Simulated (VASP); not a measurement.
# ZnPt (P4/mmm) in VASP: electric field gradients with r2SCAN

Aim: the electric field gradients of ZnPt with r2SCAN.

Everything below comes from runs of VASP 6.6.1. Logs are shortened: lines on timing, memory, paths and dates and some standing lists are left out, and cuts for length are marked.

**1. The cell of the first run**

It takes space group P4/mmm (No. 123, tetragonal). Conventional cell: a = 2.832 Å, b = 2.832 Å, c = 3.471 Å, α = 90.00°, β = 90.00°, γ = 90.00°. Zn (site symmetry 4/mmm) has 8 Pt at 2.65 Å and 6 Zn at 2.83 to 3.47 Å within 3.5 Å. Within 3.5 Å of Pt (site symmetry 4/mmm) lie 8 Zn at 2.65 Å and 6 Pt at 2.83 to 3.47 Å.

**2. Electric field gradients, r2SCAN (13.92 Å³/atom)**

File POSCAR:

```
ZnPt
1.0
    2.8317290803      0.0000000000      0.0000000000
    0.0000000000      2.8317290803      0.0000000000
    0.0000000000      0.0000000000      3.4711107177
Zn Pt
1 1
Direct
    0.5000000000      0.5000000000      0.5000000000
    0.0000000000      0.0000000000      0.0000000000
```

File INCAR.step1:

```
SYSTEM = ZnPt
PREC     = Accurate       ! precision mode
ENCUT    = 470            ! plane-wave cutoff, eV
ISMEAR   = -1             ! smearing method
SIGMA    = 0.05           ! smearing width, eV
LREAL    = .FALSE.        ! projectors in reciprocal space
LASPH    = .TRUE.         ! aspherical terms in the spheres
NELM     = 120            ! most SCF steps
NBANDS   = 22             ! bands
GGA      = PE             ! functional
ALGO     = Normal         ! electronic algorithm
EDIFF    = 1E-5           ! SCF threshold, eV
LWAVE    = .TRUE.         ! write WAVECAR
LCHARG   = .FALSE.        ! write CHGCAR
GGA_COMPAT= .FALSE.
```

File INCAR.step2:

```
SYSTEM = ZnPt
PREC     = Accurate       ! precision mode
ENCUT    = 470            ! plane-wave cutoff, eV
EDIFF    = 1E-8           ! SCF threshold, eV
ISMEAR   = -1             ! smearing method
SIGMA    = 0.05           ! smearing width, eV
LREAL    = .FALSE.        ! projectors in reciprocal space
LASPH    = .TRUE.         ! aspherical terms in the spheres
NELM     = 120            ! most SCF steps
ALGO     = Normal         ! electronic algorithm
ISIF     = 2              ! what is computed and relaxed
LWAVE    = .FALSE.        ! write WAVECAR
LCHARG   = .FALSE.        ! write CHGCAR
METAGGA  = R2SCAN         ! meta-GGA
LMIXTAU  = .TRUE.       
LEFG     = .TRUE.       
NBANDS   = 22             ! bands
ISTART   = 1            
GGA_COMPAT= .FALSE.
```

File KPOINTS:

```
regular mesh
0
G
  12 12 9
  0 0 0
```

Potentials or basis: VASP PAW PBE potentials, release 64 (Zn, Pt_sv_GW).

The run is started by

```sh
> cat potpaw_PBE.64/Zn/POTCAR potpaw_PBE.64/Pt_sv_GW/POTCAR > POTCAR
> cp INCAR.step1 INCAR
> mpirun -np 1 vasp_std > vasp.out
> cp INCAR.step2 INCAR
> mpirun -np 1 vasp_std > vasp.out
```

OUTCAR:

```text
SYSTEM = ZnPt
   PREC = Accurate
   ENCUT = 470
   EDIFF = 1E-8
   ISMEAR = -1
   LREAL = .FALSE.
   LASPH = .TRUE.
   NELM = 120
   ISIF = 2
   METAGGA = R2SCAN
   ISTART = 1

 ion  position               nearest neighbor table
   1  0.500  0.500  0.500-   2 2.65   2 2.65   2 2.65   2 2.65   2 2.65   2 2.65   2 2.65   2 2.65

   2  0.000  0.000  0.000-   1 2.65   1 2.65   1 2.65   1 2.65   1 2.65   1 2.65   1 2.65   1 2.65

  LATTYP: Found a simple tetragonal cell.
 ALAT       =     2.8317290803
 C/A-ratio  =     1.2257919523

  Lattice vectors:

 A1 = (   2.8317290803,   0.0000000000,   0.0000000000)
 A2 = (   0.0000000000,   2.8317290803,   0.0000000000)
 A3 = (   0.0000000000,   0.0000000000,   3.4711107177)

Analysis of symmetry for initial positions (statically):
=====================================================================
 Subroutine PRICEL returns:
 Original cell was already a primitive cell.

 Routine SETGRP: Setting up the symmetry group for a
 simple tetragonal supercell.

 Subroutine GETGRP returns: Found 16 space group operations
 (whereof 16 operations were pure point group operations)
 out of a pool of 16 trial point group operations.

The static configuration has the point symmetry D_4h.

Analysis of symmetry for dynamics (positions and initial velocities):
=====================================================================
 Subroutine PRICEL returns:
 Original cell was already a primitive cell.

 Routine SETGRP: Setting up the symmetry group for a
 simple tetragonal supercell.

 Subroutine GETGRP returns: Found 16 space group operations
 (whereof 16 operations were pure point group operations)
 out of a pool of 16 trial point group operations.

The dynamic configuration has the point symmetry D_4h.

 Subroutine INISYM returns: Found 16 space group operations
 (whereof 16 operations are pure point group operations),
 and found     1 'primitive' translations

----------------------------------------------------------------------------------------

                                     Primitive cell

  volume of cell :      27.8338

  direct lattice vectors                    reciprocal lattice vectors
     2.831729080  0.000000000  0.000000000     0.353141127  0.000000000  0.000000000
     0.000000000  2.831729080  0.000000000     0.000000000  0.353141127  0.000000000
     0.000000000  0.000000000  3.471110718     0.000000000  0.000000000  0.288092222

  length of vectors
     2.831729080  2.831729080  3.471110718     0.353141127  0.353141127  0.288092222

  position of ions in fractional coordinates (direct lattice)
     0.500000000  0.500000000  0.500000000
     0.000000000  0.000000000  0.000000000

  ion indices of the primitive-cell ions
   primitive index   ion index
                 1           1
                 2           2

----------------------------------------------------------------------------------------

 KPOINTS: regular mesh

Automatic generation of k-mesh.
 Grid dimensions read from file:
 generate k-points for:   12   12    9

 Generating k-lattice:

  Cartesian coordinates                     Fractional coordinates (reciprocal lattice)
     0.029428427  0.000000000  0.000000000     0.083333333  0.000000000  0.000000000
     0.000000000  0.029428427  0.000000000     0.000000000  0.083333333  0.000000000
     0.000000000  0.000000000  0.032010247     0.000000000  0.000000000  0.111111111

  Length of vectors
     0.029428427  0.029428427  0.032010247

  Shift w.r.t. Gamma in fractional coordinates (k-lattice)
     0.000000000  0.000000000  0.000000000

 Subroutine IBZKPT returns following result:
 ===========================================

 Found    140 irreducible k-points:

 Following reciprocal coordinates:
            Coordinates               Weight
  0.000000  0.000000  0.000000      1.000000
  0.083333  0.000000  0.000000      4.000000
  0.166667  0.000000  0.000000      4.000000
  0.250000  0.000000  0.000000      4.000000
  0.333333  0.000000  0.000000      4.000000
  0.416667  0.000000  0.000000      4.000000
[... 16 lines left out ...]
  0.333333  0.333333  0.000000      4.000000
  0.416667  0.333333  0.000000      8.000000
 [... further k-points ...]
   k-points           NKPTS =    140   k-points in BZ     NKDIM =    140   number of bands    NBANDS=     22
   number of dos      NEDOS =    301   number of ions     NIONS =      2
   total plane-waves  NPLWV =  11200
   dimension x,y,z NGX =    20 NGY =   20 NGZ =   28
   dimension x,y,z NGXF=    40 NGYF=   40 NGZF=   56
   ions per type =               1   1
   NGX,Y,Z   is equivalent  to a cutoff of  11.74, 11.74, 13.41 a.u.
   NGXF,Y,Z  is equivalent  to a cutoff of  23.48, 23.48, 26.82 a.u.
 SYSTEM =  ZnPt
   PREC   = accura    normal or accurate (medium, high low for compatibility)
   ISTART =      1    job   : 0-new  1-cont  2-samecut
   ICHARG =      0    charge: 1-file 2-atom 10-const
   ISPIN  =      1    spin polarized calculation?
   LNONCOLLINEAR =      F non collinear calculations
   LSORBIT =      F    spin-orbit coupling
   LASPH  =      T    aspherical Exc in radial PAW
   ENCUT  =  470.0 eV  34.54 Ry    5.88 a.u.   5.01  5.01  6.14*2*pi/ulx,y,z
   NELM   =    120;   NELMIN=  2; NELMDL=  0     # of ELM steps
   EDIFF  = 0.1E-07   stopping-criterion for ELM
   LREAL  =      F    real-space projection
   EDIFFG = 0.1E-06   stopping-criterion for IOM
   NSW    =      0    number of steps for IOM
   IBRION =     -1    ionic relax: 0-MD 1-quasi-New 2-CG
   NFREE  =      0    steps in history (QN), initial steepest desc. (CG)
   ISIF   =      2    stress and relaxation
   ISYM   =      2    0-nonsym 1-usesym 2-fastsym
   POTIM  = 0.5000    time-step for ionic-motion
   TEBEG  =    0.0;   TEEND  =   0.0 temperature during run
   PSTRESS=    0.0 pullay stress
   NELECT =      30.0000    total number of electrons
   NUPDOWN=      -1.0000    fix difference up-down
   EMIN   =  10.00;   EMAX   =-10.00  energy-range for DOS
   EFERMI =   0.00;   METHOD = LEGACY
   ISMEAR =    -1;   SIGMA  =   0.05  broadening in eV -4-tet -1-fermi 0-gaus
   EFERMI_NEDOS =   21; number of points for ismear=-14 and -15
   IALGO  =     38    algorithm
   IMIX   =      4    mixing-type and parameters
     AMIX     =   0.40;   BMIX     =  1.00
     AMIX_MAG =   1.60;   BMIX_MAG =  1.00
  volume/ion in A,a.u.               =      13.92        93.92
  Fermi-wavevector in a.u.,A,eV,Ry     =   1.678513  3.171929 38.333120  2.817405
  Thomas-Fermi vector in A             =   2.762589
   LORBIT       =      0    0 simple, 1 ext, 2 COOP (PROOUT), +10 PAW based schemes
   METAGGA = R2SCAN    functional components
   LHFCALC =     F    Hartree Fock is set to
   AEXX    =    0.0000 exact exchange contribution
   IVDW    =     0    specifies the selected vdW correction
   LEPSILON=     F    determine dielectric tensor
   LRPA    =     F    only Hartree local field effects (RPA)
 non-spin polarized calculation
  energy-cutoff  :      470.00
  volume of cell :       27.83
 maximum number of plane-waves:       661
   NGX = 11   NGY = 11   NGZ = 13

 number of electron      30.0000020 magnetization

 Free energy of the ion-electron system (eV)
  ---------------------------------------------------
  ext. energy  EPLUGINS =         0.00000000
  ---------------------------------------------------
  free energy    TOTEN  =       -61.55778884 eV

  energy without entropy =      -61.55535055  energy(sigma->0) =      -61.55656969

 E-fermi :   7.3737     XC(G=0): -14.5272

 val. band max:        7.3459785748   @ k =   0.1667   0.0833   0.3333
 cond. band min:       7.4040778659   @ k =   0.0000   0.0000   0.2222
 fundamental gap:      0.0580992911
 Fermi energy:         7.3736603981

 k-point     1 :       0.0000    0.0000    0.0000
  band No.  band energies     occupation
      1     -93.0884      2.00000
      2     -46.7559      2.00000
      3     -46.6654      2.00000
      4     -46.6654      2.00000
      5      -3.6456      2.00000
      6      -0.8266      2.00000
[... 14 lines left out ...]
     21      24.1326      0.00000
     22      25.5948      0.00000

 k-point     2 :       0.0833    0.0000    0.0000
  band No.  band energies     occupation
      1     -93.0877      2.00000
      2     -46.7543      2.00000
      3     -46.6807      2.00000
      4     -46.6642      2.00000
      5      -3.4808      2.00000
      6      -0.7789      2.00000
[... 14 lines left out ...]
     21      25.0864      0.00000
     22      25.6948      0.00000

 k-point     3 :       0.1667    0.0000    0.0000
  band No.  band energies     occupation
      1     -93.0863      2.00000
      2     -46.7506      2.00000
      3     -46.7228      2.00000
      4     -46.6613      2.00000
      5      -3.0016      2.00000
      6      -0.6754      2.00000
[... 14 lines left out ...]
     21      25.6683      0.00000
     22      27.6940      0.00000
[... 476 lines left out ...]
 k-point    23 :       0.3333    0.3333    0.0000
  band No.  band energies     occupation
      1     -93.0750      2.00000
      2     -46.8186      2.00000
      3     -46.8159      2.00000
      4     -46.7258      2.00000
      5      -0.8126      2.00000
      6      -0.4761      2.00000
[... 14 lines left out ...]
     21      22.0504      0.00000
     22      22.4364      0.00000

 k-point    24 :       0.4167    0.3333    0.0000
  band No.  band energies     occupation
      1     -93.0731      2.00000
      2     -46.8562      2.00000
      3     -46.8129      2.00000
      4     -46.7216      2.00000
      5      -0.8207      2.00000
      6      -0.5685      2.00000
[... 14 lines left out ...]
     21      21.6184      0.00000
     22      21.7048      0.00000

 [... further k-points ...]
[... 5 lines left out ...]
  --------------------------------------------------------------------------------------
  -------------------------------------------------------------------------------------
  Total        0.3866154      0.3866154      0.3401444      0.0000000      0.0000000      0.0000000
  in kB       22.2545021     22.2545021     19.5795173      0.0000000      0.0000000      0.0000000
  external PRESSURE =      21.3628405 kB  Pullay stress =       0.0000000 kB

 VOLUME and BASIS-vectors are now :
 -----------------------------------------------------------------------------
  energy-cutoff  :      470.00
  volume of cell :       27.83
      direct lattice vectors                 reciprocal lattice vectors
     2.831729080  0.000000000  0.000000000     0.353141127  0.000000000  0.000000000
     0.000000000  2.831729080  0.000000000     0.000000000  0.353141127  0.000000000
     0.000000000  0.000000000  3.471110718     0.000000000  0.000000000  0.288092222

 POSITION                                       TOTAL-FORCE (eV/Angst)
 -----------------------------------------------------------------------------------
      1.41586      1.41586      1.73556         0.000000      0.000000      0.000000
      0.00000      0.00000      0.00000         0.000000      0.000000      0.000000
 -----------------------------------------------------------------------------------
    total drift:                               -0.000000      0.000000      0.000000

  FREE ENERGIE OF THE ION-ELECTRON SYSTEM (eV)
  ---------------------------------------------------
  free  energy   TOTEN  =       -61.5577888411 eV

  energy  without entropy=      -61.5553505465  energy(sigma->0) =      -61.55656969

 Electric field gradients (V/A^2)
---------------------------------------------------------------------
 ion       V_xx      V_yy      V_zz      V_xy      V_xz      V_yz
---------------------------------------------------------------------
   1      10.203    10.203   -20.406    -0.000     0.000    -0.000
   2    -117.532  -117.532   235.064     0.000    -0.000     0.000
---------------------------------------------------------------------

 Electric field gradients after diagonalization (V/A^2)
 (convention: |V_zz| > |V_xx| > |V_yy|)
----------------------------------------------------------------------
 ion       V_xx      V_yy      V_zz     asymmetry (V_yy - V_xx)/ V_zz
----------------------------------------------------------------------
   1      10.203    10.203   -20.406       0.000
   2    -117.532  -117.532   235.064       0.000
----------------------------------------------------------------------

           NMR quadrupolar parameters

 Cq : quadrupolar parameter    Cq=e*Q*V_zz/h
 eta: asymmetry parameters     (V_yy - V_xx)/ V_zz
 Q  : nuclear electric quadrupole moment in mb (millibarn)
----------------------------------------------------------------------
 ion       Cq(MHz)       eta       Q (mb)
----------------------------------------------------------------------
   1      -0.049       0.000       1.000
   2       0.568       0.000       1.000
----------------------------------------------------------------------
```

Wall time 2.5 min (1 thread of Intel Xeon Platinum 8559C (Emerald Rapids), shared host); peak memory 0.2 GiB.

What came out:

* Free energy: -61.5578 eV
* Pressure: 2.1 GPa
* Band gap on the k mesh: zero (bands 15 and 16 overlap by 5.01 eV)
* Largest electric field gradient by atom: Zn -20.4; Pt +235.1 V/Å²

Stress tensor (GPa, compression positive):
```
2.23 0.00 0.00
0.00 2.23 0.00
0.00 0.00 1.96
```

Electric field gradients, principal values (V/Å²):
```tsv
atom	least	middle	greatest (by size)
1 Zn	10.203	10.203	-20.406
2 Pt	-117.532	-117.532	235.064
```

Caveat: without QUAD_EFG the Cq values of the log hold for a quadrupole moment of 1 mb, not for the nuclei; the PAW data sets were made with another functional, which shifts forces and pressure a little; spin-orbit coupling is left out, which moves the levels of the heavy elements.
